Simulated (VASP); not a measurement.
# Au2S (Pn-3m) in VASP: relaxation of cell and atoms with r2SCAN

Aim: the relaxation of cell and atoms of Au2S with r2SCAN.

Program: VASP 6.6.1. These are calculated values, not measurements. Logs are shortened: lines on timing, memory, paths and dates and some standing lists are left out, and cuts for length are marked.

### Step 1. The cell of the first run

Symmetry: Pn-3m, No. 224, cubic system. Conventional cell: a = 5.021 Å, b = 5.021 Å, c = 5.021 Å, α = 90.00°, β = 90.00°, γ = 90.00°. S (site symmetry -43m) has 4 Au at 2.17 Å within 2.9 Å. Au (site symmetry -3m) has 2 S at 2.17 Å within 2.9 Å.

### Step 2. Relaxation of cell and atoms, r2SCAN

File POSCAR:

```
Au2S
1.0
    5.0205700000      0.0000000000      0.0000000000
    0.0000000000      5.0205700000      0.0000000000
    0.0000000000      0.0000000000      5.0205700000
S Au
2 4
Direct
    0.0000000000      0.0000000000      0.0000000000
    0.5000000000      0.5000000000      0.5000000000
    0.2500000000      0.2500000000      0.2500000000
    0.2500000000      0.7500000000      0.7500000000
    0.7500000000      0.7500000000      0.2500000000
    0.7500000000      0.2500000000      0.7500000000
```

File INCAR.step1:

```
SYSTEM = Au2S
ALGO     = Normal         ! electronic algorithm
EDIFF    = 1E-4           ! SCF threshold, eV
ENCUT    = 600            ! plane-wave cutoff, eV
GGA      = PE             ! functional
ISMEAR   = 0              ! smearing method
LASPH    = .True.         ! aspherical terms in the spheres
LCHARG   = .False.        ! write CHGCAR
LREAL    = .False.        ! projectors in reciprocal space
LWAVE    = .True.         ! write WAVECAR
NELM     = 100            ! most SCF steps
PREC     = Accurate       ! precision mode
SIGMA    = 0.1            ! smearing width, eV
```

File INCAR.step2:

```
SYSTEM = Au2S
ALGO     = Normal         ! electronic algorithm
EDIFF    = 1E-6           ! SCF threshold, eV
EDIFFG   = -0.05          ! ionic threshold
ENCUT    = 600            ! plane-wave cutoff, eV
IBRION   = 2              ! ionic algorithm
ISIF     = 3              ! what is computed and relaxed
ISMEAR   = 0              ! smearing method
ISTART   = 1            
LASPH    = .True.         ! aspherical terms in the spheres
LCHARG   = .False.        ! write CHGCAR
LMIXTAU  = .True.       
LREAL    = .False.        ! projectors in reciprocal space
LWAVE    = .False.        ! write WAVECAR
METAGGA  = R2SCAN         ! meta-GGA
NELM     = 100            ! most SCF steps
NSW      = 100            ! ionic steps
PREC     = Accurate       ! precision mode
SIGMA    = 0.1            ! smearing width, eV
```

File KPOINTS:

```
k-points
0
Gamma
  4 4 4
  0 0 0
```

Potentials or basis: VASP PAW PBE potentials, release 64 (S, Au).

Command:

```console
$ cat potpaw_PBE.64/S/POTCAR potpaw_PBE.64/Au/POTCAR > POTCAR
$ cp INCAR.step1 INCAR
$ mpirun -np 1 vasp_std > vasp.out
$ cp INCAR.step2 INCAR
$ mpirun -np 1 vasp_std > vasp.out
```

OUTCAR:

```text
SYSTEM = Au2S
   EDIFF = 1E-6
   EDIFFG = -0.05
   ENCUT = 600
   IBRION = 2
   ISIF = 3
   ISMEAR = 0
   ISTART = 1
   LASPH = .True.
   LREAL = .False.
   METAGGA = R2SCAN
   NELM = 100
   NSW = 100
   PREC = Accurate

 ion  position               nearest neighbor table
   1  0.000  0.000  0.000-   3 2.17   4 2.17   5 2.17   6 2.17
   2  0.500  0.500  0.500-   3 2.17   4 2.17   5 2.17   6 2.17
   3  0.250  0.250  0.250-   1 2.17   2 2.17   4 3.55   5 3.55   6 3.55   4 3.55   6 3.55   4 3.55
                             5 3.55   4 3.55   5 3.55   6 3.55   6 3.55   5 3.55
   4  0.250  0.750  0.750-   1 2.17   2 2.17   3 3.55   5 3.55   6 3.55   3 3.55   5 3.55   3 3.55
                             6 3.55   3 3.55   5 3.55   6 3.55   5 3.55   6 3.55
   5  0.750  0.750  0.250-   1 2.17   2 2.17   3 3.55   4 3.55   6 3.55   4 3.55   6 3.55   3 3.55
                             6 3.55   6 3.55   3 3.55   4 3.55   4 3.55   3 3.55
   6  0.750  0.250  0.750-   1 2.17   2 2.17   3 3.55   4 3.55   5 3.55   3 3.55   5 3.55   4 3.55
                             5 3.55   5 3.55   3 3.55   4 3.55   3 3.55   4 3.55

  LATTYP: Found a simple cubic cell.
 ALAT       =     5.0205700000

  Lattice vectors:

 A1 = (   5.0205700000,   0.0000000000,   0.0000000000)
 A2 = (   0.0000000000,   5.0205700000,   0.0000000000)
 A3 = (   0.0000000000,   0.0000000000,   5.0205700000)

Analysis of symmetry for initial positions (statically):
=====================================================================
 Subroutine PRICEL returns:
 Original cell was already a primitive cell.

 Routine SETGRP: Setting up the symmetry group for a
 simple cubic supercell.

 Subroutine GETGRP returns: Found 48 space group operations
 (whereof 24 operations were pure point group operations)
 out of a pool of 48 trial point group operations.

The static configuration has the point symmetry T_d .
 The point group associated with its full space group is O_h .

Analysis of symmetry for dynamics (positions and initial velocities):
=====================================================================
 Subroutine PRICEL returns:
 Original cell was already a primitive cell.

 Routine SETGRP: Setting up the symmetry group for a
 simple cubic supercell.

 Subroutine GETGRP returns: Found 48 space group operations
 (whereof 24 operations were pure point group operations)
 out of a pool of 48 trial point group operations.

The dynamic configuration has the point symmetry T_d .
 The point group associated with its full space group is O_h .

 Subroutine INISYM returns: Found 48 space group operations
 (whereof 24 operations are pure point group operations),
 and found     1 'primitive' translations

----------------------------------------------------------------------------------------

                                     Primitive cell

  volume of cell :     126.5491

  direct lattice vectors                    reciprocal lattice vectors
     5.020570000  0.000000000  0.000000000     0.199180571  0.000000000  0.000000000
     0.000000000  5.020570000  0.000000000     0.000000000  0.199180571  0.000000000
     0.000000000  0.000000000  5.020570000     0.000000000  0.000000000  0.199180571

  length of vectors
     5.020570000  5.020570000  5.020570000     0.199180571  0.199180571  0.199180571

  position of ions in fractional coordinates (direct lattice)
     0.000000000  0.000000000  0.000000000
     0.500000000  0.500000000  0.500000000
     0.250000000  0.250000000  0.250000000
     0.250000000  0.750000000  0.750000000
     0.750000000  0.750000000  0.250000000
     0.750000000  0.250000000  0.750000000

  ion indices of the primitive-cell ions
   primitive index   ion index
                 1           1
                 2           2
                 3           3
                 4           4
                 5           5
                 6           6

----------------------------------------------------------------------------------------

 KPOINTS: k-points

Automatic generation of k-mesh.
 Grid dimensions read from file:
 generate k-points for:    4    4    4

 Generating k-lattice:

  Cartesian coordinates                     Fractional coordinates (reciprocal lattice)
     0.049795143  0.000000000  0.000000000     0.250000000  0.000000000  0.000000000
     0.000000000  0.049795143  0.000000000     0.000000000  0.250000000  0.000000000
     0.000000000  0.000000000  0.049795143     0.000000000  0.000000000  0.250000000

  Length of vectors
     0.049795143  0.049795143  0.049795143

  Shift w.r.t. Gamma in fractional coordinates (k-lattice)
     0.000000000  0.000000000  0.000000000

 Subroutine IBZKPT returns following result:
 ===========================================

 Found     10 irreducible k-points:

 Following reciprocal coordinates:
            Coordinates               Weight
  0.000000  0.000000  0.000000      1.000000
  0.250000  0.000000  0.000000      6.000000
  0.500000  0.000000  0.000000      3.000000
  0.250000  0.250000  0.000000     12.000000
  0.500000  0.250000  0.000000     12.000000
  0.500000  0.500000  0.000000      3.000000
  0.250000  0.250000  0.250000      8.000000
  0.500000  0.250000  0.250000     12.000000
  0.500000  0.500000  0.250000      6.000000
  0.500000  0.500000  0.500000      1.000000
   k-points           NKPTS =     10   k-points in BZ     NKDIM =     10   number of bands    NBANDS=     33
   number of dos      NEDOS =    301   number of ions     NIONS =      6
   total plane-waves  NPLWV =  64000
   dimension x,y,z NGX =    40 NGY =   40 NGZ =   40
   dimension x,y,z NGXF=    80 NGYF=   80 NGZF=   80
   ions per type =               2   4
   NGX,Y,Z   is equivalent  to a cutoff of  13.25, 13.25, 13.25 a.u.
   NGXF,Y,Z  is equivalent  to a cutoff of  26.49, 26.49, 26.49 a.u.
 SYSTEM =  Au2S
   PREC   = accura    normal or accurate (medium, high low for compatibility)
   ISTART =      1    job   : 0-new  1-cont  2-samecut
   ICHARG =      0    charge: 1-file 2-atom 10-const
   ISPIN  =      1    spin polarized calculation?
   LNONCOLLINEAR =      F non collinear calculations
   LSORBIT =      F    spin-orbit coupling
   LASPH  =      T    aspherical Exc in radial PAW
   ENCUT  =  600.0 eV  44.10 Ry    6.64 a.u.  10.03 10.03 10.03*2*pi/ulx,y,z
   NELM   =    100;   NELMIN=  2; NELMDL=  0     # of ELM steps
   EDIFF  = 0.1E-05   stopping-criterion for ELM
   LREAL  =      F    real-space projection
   EDIFFG = -.5E-01   stopping-criterion for IOM
   NSW    =    100    number of steps for IOM
   IBRION =      2    ionic relax: 0-MD 1-quasi-New 2-CG
   NFREE  =      1    steps in history (QN), initial steepest desc. (CG)
   ISIF   =      3    stress and relaxation
   ISYM   =      2    0-nonsym 1-usesym 2-fastsym
   POTIM  = 0.5000    time-step for ionic-motion
   TEBEG  =    0.0;   TEEND  =   0.0 temperature during run
   PSTRESS=    0.0 pullay stress
   NELECT =      56.0000    total number of electrons
   NUPDOWN=      -1.0000    fix difference up-down
   EMIN   =  10.00;   EMAX   =-10.00  energy-range for DOS
   EFERMI =   0.00;   METHOD = LEGACY
   ISMEAR =     0;   SIGMA  =   0.10  broadening in eV -4-tet -1-fermi 0-gaus
   EFERMI_NEDOS =   21; number of points for ismear=-14 and -15
   IALGO  =     38    algorithm
   IMIX   =      4    mixing-type and parameters
     AMIX     =   0.40;   BMIX     =  1.00
     AMIX_MAG =   1.60;   BMIX_MAG =  1.00
  volume/ion in A,a.u.               =      21.09       142.33
  Fermi-wavevector in a.u.,A,eV,Ry     =   1.247530  2.357491 21.175185  1.556332
  Thomas-Fermi vector in A             =   2.381658
   LORBIT       =      0    0 simple, 1 ext, 2 COOP (PROOUT), +10 PAW based schemes
   METAGGA = R2SCAN    functional components
   LHFCALC =     F    Hartree Fock is set to
   AEXX    =    0.0000 exact exchange contribution
   IVDW    =     0    specifies the selected vdW correction
   LEPSILON=     F    determine dielectric tensor
   LRPA    =     F    only Hartree local field effects (RPA)
 conjugate gradient relaxation of ions
 non-spin polarized calculation
 Gauss-broadening in eV      SIGMA  =   0.10
  energy-cutoff  :      600.00
  volume of cell :      126.55
 maximum number of plane-waves:      4260
   NGX = 21   NGY = 21   NGZ = 21

--------------------------------------- Ionic step        1  -------------------------------------------

 number of electron      56.0000023 magnetization

 Free energy of the ion-electron system (eV)
  ---------------------------------------------------
  ext. energy  EPLUGINS =         0.00000000
  ---------------------------------------------------
  free energy    TOTEN  =      -218.16814056 eV

  energy without entropy =     -218.16814056  energy(sigma->0) =     -218.16814056

 E-fermi :   5.4159     XC(G=0): -11.1445

 val. band max:        4.9569247231   @ k =   0.0000   0.0000   0.0000
 cond. band min:       6.6712834434   @ k =   0.0000   0.0000   0.0000
 fundamental gap:      1.7143587203
 Fermi energy:         5.4159090949

 k-point     1 :       0.0000    0.0000    0.0000
  band No.  band energies     occupation
      1     -11.0020      2.00000
      2      -8.9721      2.00000
      3      -3.2817      2.00000
      4      -3.2817      2.00000
      5      -3.2817      2.00000
      6       0.2506      2.00000
[... 778 lines left out ...]
 POSITION                                       TOTAL-FORCE (eV/Angst)
 -----------------------------------------------------------------------------------
      5.57046      5.57046      5.57046        -0.000000      0.000000     -0.000000
      2.78523      2.78523      2.78523         0.000000     -0.000000      0.000000
      1.39262      1.39262      1.39262        -0.000000      0.000000      0.000000
      1.39262      4.17785      4.17785         0.000000      0.000000     -0.000000
      4.17785      4.17785      1.39262         0.000000     -0.000000      0.000000
      4.17785      1.39262      4.17785        -0.000000     -0.000000     -0.000000
 -----------------------------------------------------------------------------------
    total drift:                                0.000000     -0.000000     -0.000000

  FREE ENERGIE OF THE ION-ELECTRON SYSTEM (eV)
  ---------------------------------------------------
  free  energy   TOTEN  =      -218.2972745721 eV

  energy  without entropy=     -218.2972745721  energy(sigma->0) =     -218.29727457

--------------------------------------- Ionic step        3  -------------------------------------------

 number of electron      56.0000018 magnetization

 Free energy of the ion-electron system (eV)
  ---------------------------------------------------
  ext. energy  EPLUGINS =         0.00000000
  ---------------------------------------------------
  free energy    TOTEN  =      -219.10873319 eV

  energy without entropy =     -219.10873319  energy(sigma->0) =     -219.10873319

 E-fermi :   3.5308     XC(G=0): -10.2947

 val. band max:        3.0758635862   @ k =   0.0000   0.0000   0.0000
 cond. band min:       5.5284974555   @ k =   0.0000   0.0000   0.0000
 fundamental gap:      2.4526338693
 Fermi energy:         3.5307556943

 k-point     1 :       0.0000    0.0000    0.0000
  band No.  band energies     occupation
      1     -11.6065      2.00000
      2     -10.2053      2.00000
      3      -3.7996      2.00000
      4      -3.7996      2.00000
      5      -3.7996      2.00000
      6      -0.5516      2.00000
[... 371 lines left out ...]
 POSITION                                       TOTAL-FORCE (eV/Angst)
 -----------------------------------------------------------------------------------
      0.00000      0.00000      0.00000         0.000000      0.000000     -0.000000
      2.64125      2.64125      2.64125         0.000000      0.000000     -0.000000
      1.32062      1.32062      1.32062         0.000000     -0.000000      0.000000
      1.32062      3.96187      3.96187        -0.000000     -0.000000      0.000000
      3.96187      3.96187      1.32062        -0.000000      0.000000     -0.000000
      3.96187      1.32062      3.96187        -0.000000      0.000000     -0.000000
 -----------------------------------------------------------------------------------
    total drift:                                0.000000     -0.000000     -0.000000

  FREE ENERGIE OF THE ION-ELECTRON SYSTEM (eV)
  ---------------------------------------------------
  free  energy   TOTEN  =      -219.1087331867 eV

  energy  without entropy=     -219.1087331867  energy(sigma->0) =     -219.10873319

 reached required accuracy - stopping structural energy minimisation
```

Wall time 7.5 min (1 thread of Intel Xeon Platinum 8259CL at 2.50GHz (Skylake/Cascade Lake), shared host); peak memory 0.29 GiB.

What came out:

```yaml
Free_energy: -219.1087 eV
Relaxed_volume: 24.57 Å³/atom
Relaxed_cell: a = 5.282 Å, b = 5.282 Å, c = 5.282 Å, α = 90.00°, β = 90.00°, γ = 90.00°
Space_group_after_relaxing_to_0.1_Å: Pn-3m (No. 224)
Energy_gained_by_relaxing: 156.8 meV/atom
Ionic_steps: 3
Pressure_after_relaxing: -0.3 GPa
Band_gap_on_the_k_mesh: 2.45 eV
```

Step by step:
```tsv
step	energy change (eV)	largest force (eV/Å)	pressure (GPa)	volume (Å³)
1	0.0000	0.0000	17.25	126.55
2	-0.1291	0.0000	-8.42	172.85
3	-0.9406	0.0000	-0.28	147.41
```

Final structure:
```
S Au
1.0
     5.28249    0.00000    0.00000
     0.00000    5.28249    0.00000
     0.00000    0.00000    5.28249
S Au
2 4
Direct
  0.00000 0.00000 0.00000
  0.50000 0.50000 0.50000
  0.25000 0.25000 0.25000
  0.25000 0.75000 0.75000
  0.75000 0.75000 0.25000
  0.75000 0.25000 0.75000
```

Levels at points of the mesh, in eV from the valence-band top:
| k point | band 25 | band 26 | band 27 | band 28 | band 29 | band 30 | band 31 | band 32 |
| --- | --- | --- | --- | --- | --- | --- | --- | --- |
| (0.00, 0.00, 0.00) | -1.70 | 0.00 | 0.00 | 0.00 | 2.45 | 2.45 | 2.48 | 6.78 |
| (0.50, 0.00, 0.00) | -0.67 | -0.67 | -0.40 | -0.40 | 4.56 | 4.56 | 4.77 | 5.03 |
| (0.50, 0.50, 0.00) | -0.67 | -0.67 | -0.58 | -0.58 | 2.86 | 2.86 | 4.39 | 4.39 |
| (0.50, 0.50, 0.50) | -0.98 | -0.69 | -0.69 | -0.69 | 3.95 | 3.95 | 3.95 | 5.50 |

Caveat: the volume moved by over 15 % at a fixed basis, so the end points are rough; the PAW data sets were made with another functional, which shifts forces and pressure a little; spin-orbit coupling is left out, which moves the levels of the heavy elements.
